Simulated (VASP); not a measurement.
# NbRu (P4/mmm) in VASP: notebook, part 7 of 7

VASP 6.6.1. Earlier steps stand in the parts before.

### Step 114. Equation of state, PBE, 14.75 Å³/atom

INCAR reads:

```
  PREC = Accurate
  ENCUT = 520
  EDIFF = 1E-4
  ISMEAR = -1
  SIGMA = 0.15
  LREAL = F
  LASPH = T
  NELM = 100
  ALGO = Normal
  ISIF = 2
  LWAVE = F
  LCHARG = F
  GGA = PE
  ADDGRID = F
```

KPOINTS reads:

```
Automatic mesh
0
Gamma
  16 16 14
```

POSCAR reads:

```
NbRu
1.0
    2.9696948977      0.0000000000      0.0000000000
    0.0000000000      2.9696948977      0.0000000000
    0.0000000000      0.0000000000      3.3458562515
Ru Nb
1 1
Direct
    0.5000000000      0.5000000000      0.5000000000
    0.0000000000      0.0000000000      0.0000000000
```

Potentials or basis: VASP PAW PBE potentials, release 64 (Ru, Nb_pv).

On the command line:

```console
$ cat potpaw_PBE.64/Ru/POTCAR potpaw_PBE.64/Nb_pv/POTCAR > POTCAR
$ mpirun -np 1 vasp_std > vasp.out
```

It took 45 s on 1 thread of Intel Xeon Platinum 8488C (Sapphire Rapids), shared host; peak memory 0.28 GiB.

These settings aren't checked as converged: the numbers below hold their error.

What came out:

| Quantity | Value |
| --- | --- |
| Free energy | -19.5506 eV |
| Pressure | 24.7 GPa |
| Band gap on the k mesh | none (metal or under the smearing width) |

### Step 115. Equation of state, PBE, 15.67 Å³/atom

INCAR is that of step 114.

KPOINTS is that of step 114.

POSCAR reads:

```
NbRu
1.0
    3.0297049021      0.0000000000      0.0000000000
    0.0000000000      3.0297049021      0.0000000000
    0.0000000000      0.0000000000      3.4134675231
Ru Nb
1 1
Direct
    0.5000000000      0.5000000000      0.5000000000
    0.0000000000      0.0000000000      0.0000000000
```

On the command line:

```console
$ cat potpaw_PBE.64/Ru/POTCAR potpaw_PBE.64/Nb_pv/POTCAR > POTCAR
$ mpirun -np 1 vasp_std > vasp.out
```

Wall time 77 s (1 thread of Intel Xeon Platinum 8488C (Sapphire Rapids), shared host); peak memory 0.29 GiB.

These settings aren't checked as converged: the numbers below hold their error.

What came out:

* Free energy: -19.7278 eV
* Pressure: 6.8 GPa
* Band gap on the k mesh: none (metal or under the smearing width)

### Step 116. Equation of state, PBE, 14.75 Å³/atom

Edit INCAR of step 115 so:

```diff
@@ -1,4 +1,4 @@
   PREC = Accurate
-  ENCUT = 520
-  EDIFF = 1E-4
+  ENCUT = 650
+  EDIFF = 1E-6
   ISMEAR = -1
```

KPOINTS is that of step 115.

POSCAR reads:

```
NbRu
1.0
    2.9696948977      0.0000000000      0.0000000000
    0.0000000000      2.9696948977      0.0000000000
    0.0000000000      0.0000000000      3.3458562515
Ru Nb
1 1
Direct
    0.5000000000      0.5000000000      0.5000000000
    0.0000000000      0.0000000000      0.0000000000
```

On the command line:

```console
$ cat potpaw_PBE.64/Ru/POTCAR potpaw_PBE.64/Nb_pv/POTCAR > POTCAR
$ mpirun -np 1 vasp_std > vasp.out
```

It took 2.6 min on 1 thread of Intel Xeon Platinum 8488C (Sapphire Rapids), shared host; peak memory 0.36 GiB.

These settings aren't checked as converged: the numbers below hold their error.

Results:

| Property | Result |
| --- | --- |
| Free energy | -19.5512 eV |
| Pressure | 25.1 GPa |
| Band gap on the k mesh | none (metal or under the smearing width) |

### Step 117. Equation of state, PBE, 15.67 Å³/atom

INCAR is that of step 116.

KPOINTS is that of step 116.

POSCAR reads:

```
NbRu
1.0
    3.0297049021      0.0000000000      0.0000000000
    0.0000000000      3.0297049021      0.0000000000
    0.0000000000      0.0000000000      3.4134675231
Ru Nb
1 1
Direct
    0.5000000000      0.5000000000      0.5000000000
    0.0000000000      0.0000000000      0.0000000000
```

Potentials or basis: VASP PAW PBE potentials, release 64 (Ru, Nb_pv).

On the command line:

```console
$ cat potpaw_PBE.64/Ru/POTCAR potpaw_PBE.64/Nb_pv/POTCAR > POTCAR
$ mpirun -np 1 vasp_std > vasp.out
```

Run time: 2.9 min. Hardware: 1 thread of Intel Xeon Platinum 8488C (Sapphire Rapids), shared host; peak memory 0.37 GiB.

The run converged, but some of its settings lie outside the range that counts as converged, so its numbers aren't taken as properties of the crystal.

What came out:

| Property | Result |
| --- | --- |
| Free energy | -19.7285 eV |
| Pressure | 7.0 GPa |
| Band gap on the k mesh | none (metal or under the smearing width) |

### Step 118. Equation of state, PBE, 14.75 Å³/atom

Edit INCAR of step 117 so:

```diff
@@ -1,3 +1,3 @@
   PREC = Accurate
-  ENCUT = 650
+  ENCUT = 460
   EDIFF = 1E-6
```

KPOINTS reads:

```
Automatic mesh
0
Gamma
  19 19 17
```

POSCAR reads:

```
NbRu
1.0
    2.9696948977      0.0000000000      0.0000000000
    0.0000000000      2.9696948977      0.0000000000
    0.0000000000      0.0000000000      3.3458562515
Ru Nb
1 1
Direct
    0.5000000000      0.5000000000      0.5000000000
    0.0000000000      0.0000000000      0.0000000000
```

On the command line:

```console
$ cat potpaw_PBE.64/Ru/POTCAR potpaw_PBE.64/Nb_pv/POTCAR > POTCAR
$ mpirun -np 1 vasp_std > vasp.out
```

Wall time 70 s (1 thread of Intel Xeon Platinum 8488C (Sapphire Rapids), shared host); peak memory 0.3 GiB.

These settings aren't checked as converged: the numbers below hold their error.

Results:

- Free energy: -19.5501 eV
- Pressure: 25.0 GPa
- Band gap on the k mesh: none (metal or under the smearing width)

### Step 119. Equation of state, PBE, 15.67 Å³/atom

INCAR is that of step 118.

KPOINTS is that of step 118.

POSCAR reads:

```
NbRu
1.0
    3.0297049021      0.0000000000      0.0000000000
    0.0000000000      3.0297049021      0.0000000000
    0.0000000000      0.0000000000      3.4134675231
Ru Nb
1 1
Direct
    0.5000000000      0.5000000000      0.5000000000
    0.0000000000      0.0000000000      0.0000000000
```

On the command line:

```console
$ cat potpaw_PBE.64/Ru/POTCAR potpaw_PBE.64/Nb_pv/POTCAR > POTCAR
$ mpirun -np 1 vasp_std > vasp.out
```

Wall time 82 s (1 thread of Intel Xeon Platinum 8488C (Sapphire Rapids), shared host); peak memory 0.31 GiB.

The run converged, but some of its settings lie outside the range that counts as converged, so its numbers aren't taken as properties of the crystal.

Results:

- Free energy: -19.7270 eV
- Pressure: 6.9 GPa
- Band gap on the k mesh: none (metal or under the smearing width)

### Step 120. Equation of state, PBE, 14.75 Å³/atom

Edit INCAR of step 119 so:

```diff
@@ -1,3 +1,3 @@
   PREC = Accurate
-  ENCUT = 460
+  ENCUT = 520
   EDIFF = 1E-6
```

KPOINTS is that of step 119.

POSCAR reads:

```
NbRu
1.0
    2.9696948977      0.0000000000      0.0000000000
    0.0000000000      2.9696948977      0.0000000000
    0.0000000000      0.0000000000      3.3458562515
Ru Nb
1 1
Direct
    0.5000000000      0.5000000000      0.5000000000
    0.0000000000      0.0000000000      0.0000000000
```

Potentials or basis: VASP PAW PBE potentials, release 64 (Ru, Nb_pv).

On the command line:

```console
$ cat potpaw_PBE.64/Ru/POTCAR potpaw_PBE.64/Nb_pv/POTCAR > POTCAR
$ mpirun -np 1 vasp_std > vasp.out
```

It took 84 s on 1 thread of Intel Xeon Platinum 8488C (Sapphire Rapids), shared host; peak memory 0.34 GiB.

These settings aren't checked as converged: the numbers below hold their error.

What came out:

```
Free energy            : -19.5508 eV
Pressure               : 25.0 GPa
Band gap on the k mesh : none (metal or under the smearing width)
```

### Step 121. Equation of state, PBE, 15.67 Å³/atom

INCAR is that of step 120.

KPOINTS is that of step 120.

POSCAR reads:

```
NbRu
1.0
    3.0297049021      0.0000000000      0.0000000000
    0.0000000000      3.0297049021      0.0000000000
    0.0000000000      0.0000000000      3.4134675231
Ru Nb
1 1
Direct
    0.5000000000      0.5000000000      0.5000000000
    0.0000000000      0.0000000000      0.0000000000
```

On the command line:

```console
$ cat potpaw_PBE.64/Ru/POTCAR potpaw_PBE.64/Nb_pv/POTCAR > POTCAR
$ mpirun -np 1 vasp_std > vasp.out
```

It took 96 s on 1 thread of Intel Xeon Platinum 8488C (Sapphire Rapids), shared host; peak memory 0.35 GiB.

The run converged, but some of its settings lie outside the range that counts as converged, so its numbers aren't taken as properties of the crystal.

What came out:

| Property | Result |
| --- | --- |
| Free energy | -19.7279 eV |
| Pressure | 6.9 GPa |
| Band gap on the k mesh | none (metal or under the smearing width) |

### Step 122. Band structure, LDA

INCAR reads:

```
ALGO = Fast
EDIFF = 1E-7
ENCUT = 520
ISIF = 2
ISMEAR = -1
LASPH = T
LCHARG = F
LMAXMIX = 4
LREAL = F
LWAVE = F
NBANDS = 20
NELM = 60
PREC = Accurate
SIGMA = 0.05
```

KPOINTS reads:

```
k-points
0
Gamma
  7 7 6
```

POSCAR reads:

```
NbRu
1.0
    3.0000000000      0.0000000000      0.0000000000
    0.0000000000      3.0000000000      0.0000000000
    0.0000000000      0.0000000000      3.3800000000
Ru Nb
1 1
Direct
    0.5000000000      0.5000000000      0.5000000000
    0.0000000000      0.0000000000      0.0000000000
```

KPOINTS_OPT reads:

```
path GXMGZRAZ,XR,MA
15
line-mode
reciprocal
 0.0000000000  0.0000000000  0.0000000000  G
 0.0000000000  0.5000000000  0.0000000000  X

 0.0000000000  0.5000000000  0.0000000000  X
 0.5000000000  0.5000000000  0.0000000000  M

 0.5000000000  0.5000000000  0.0000000000  M
 0.0000000000  0.0000000000  0.0000000000  G

 0.0000000000  0.0000000000  0.0000000000  G
 0.0000000000  0.0000000000  0.5000000000  Z

 0.0000000000  0.0000000000  0.5000000000  Z
 0.0000000000  0.5000000000  0.5000000000  R

 0.0000000000  0.5000000000  0.5000000000  R
 0.5000000000  0.5000000000  0.5000000000  A

 0.5000000000  0.5000000000  0.5000000000  A
 0.0000000000  0.0000000000  0.5000000000  Z

 0.0000000000  0.5000000000  0.0000000000  X
 0.0000000000  0.5000000000  0.5000000000  R

 0.5000000000  0.5000000000  0.0000000000  M
 0.5000000000  0.5000000000  0.5000000000  A
```

Potentials or basis: VASP PAW LDA potentials, release 64 (Ru_pv, Nb_sv).

On the command line:

```console
$ cat potpaw_LDA.64/Ru_pv/POTCAR potpaw_LDA.64/Nb_sv/POTCAR > POTCAR
$ mpirun -np 1 vasp_std > vasp.out
```

Run time: 55 s. Hardware: 1 thread of AMD EPYC 9R45 (Zen 5), shared host; peak memory 0.13 GiB.

The run converged. Its results:

| Quantity | Value |
| --- | --- |
| Free energy | -22.2975 eV |
| Pressure | -0.1 GPa |
| Band gap along the path | none (metal or under the smearing width) |

Stress tensor (GPa, compression positive):
```
 1.68  0.00  0.00
 0.00  1.68  0.00
 0.00  0.00 -3.80
```

Levels at the corners of the path, in eV from the Fermi level:
```tsv
point	band 11	band 12	band 13	band 14	band 15	band 16	band 17	band 18
Γ	-2.38	-2.38	-1.34	0.23	1.70	3.82	4.03	4.03
X	-2.52	-2.16	-1.82	-1.12	-0.95	0.22	1.94	2.16
X	-2.52	-2.16	-1.82	-1.12	-0.95	0.22	1.94	2.16
M	-4.69	0.54	1.28	2.18	2.18	2.86	4.38	4.40
M	-4.69	0.54	1.28	2.18	2.18	2.86	4.38	4.40
Γ	-2.38	-2.38	-1.34	0.23	1.70	3.82	4.03	4.03
Γ	-2.38	-2.38	-1.34	0.23	1.70	3.82	4.03	4.03
Z	-2.67	-1.65	-1.65	-0.62	0.17	0.59	0.59	2.54
Z	-2.67	-1.65	-1.65	-0.62	0.17	0.59	0.59	2.54
R	-3.41	-0.92	0.75	0.75	1.21	1.36	3.66	3.97
R	-3.41	-0.92	0.75	0.75	1.21	1.36	3.66	3.97
A	-3.15	-2.55	-2.55	-0.30	0.57	3.16	4.44	7.94
A	-3.15	-2.55	-2.55	-0.30	0.57	3.16	4.44	7.94
Z	-2.67	-1.65	-1.65	-0.62	0.17	0.59	0.59	2.54
X	-2.52	-2.16	-1.82	-1.12	-0.95	0.22	1.94	2.16
R	-3.41	-0.92	0.75	0.75	1.21	1.36	3.66	3.97
M	-4.69	0.54	1.28	2.18	2.18	2.86	4.38	4.40
A	-3.15	-2.55	-2.55	-0.30	0.57	3.16	4.44	7.94
```

### Step 123. For comparison

An earlier run on the cell as given: functional PBEsol; potentials or basis VASP PAW PBE potentials, release 64 (Ru_pv, Nb_sv); cutoff 520 eV; k mesh 9 × 9 × 8; occupations fermi-dirac, width 0.05 eV; no spin polarisation.

* Pressure: 4.4 GPa
* Band gap on the k mesh: none (metal or under the smearing width)
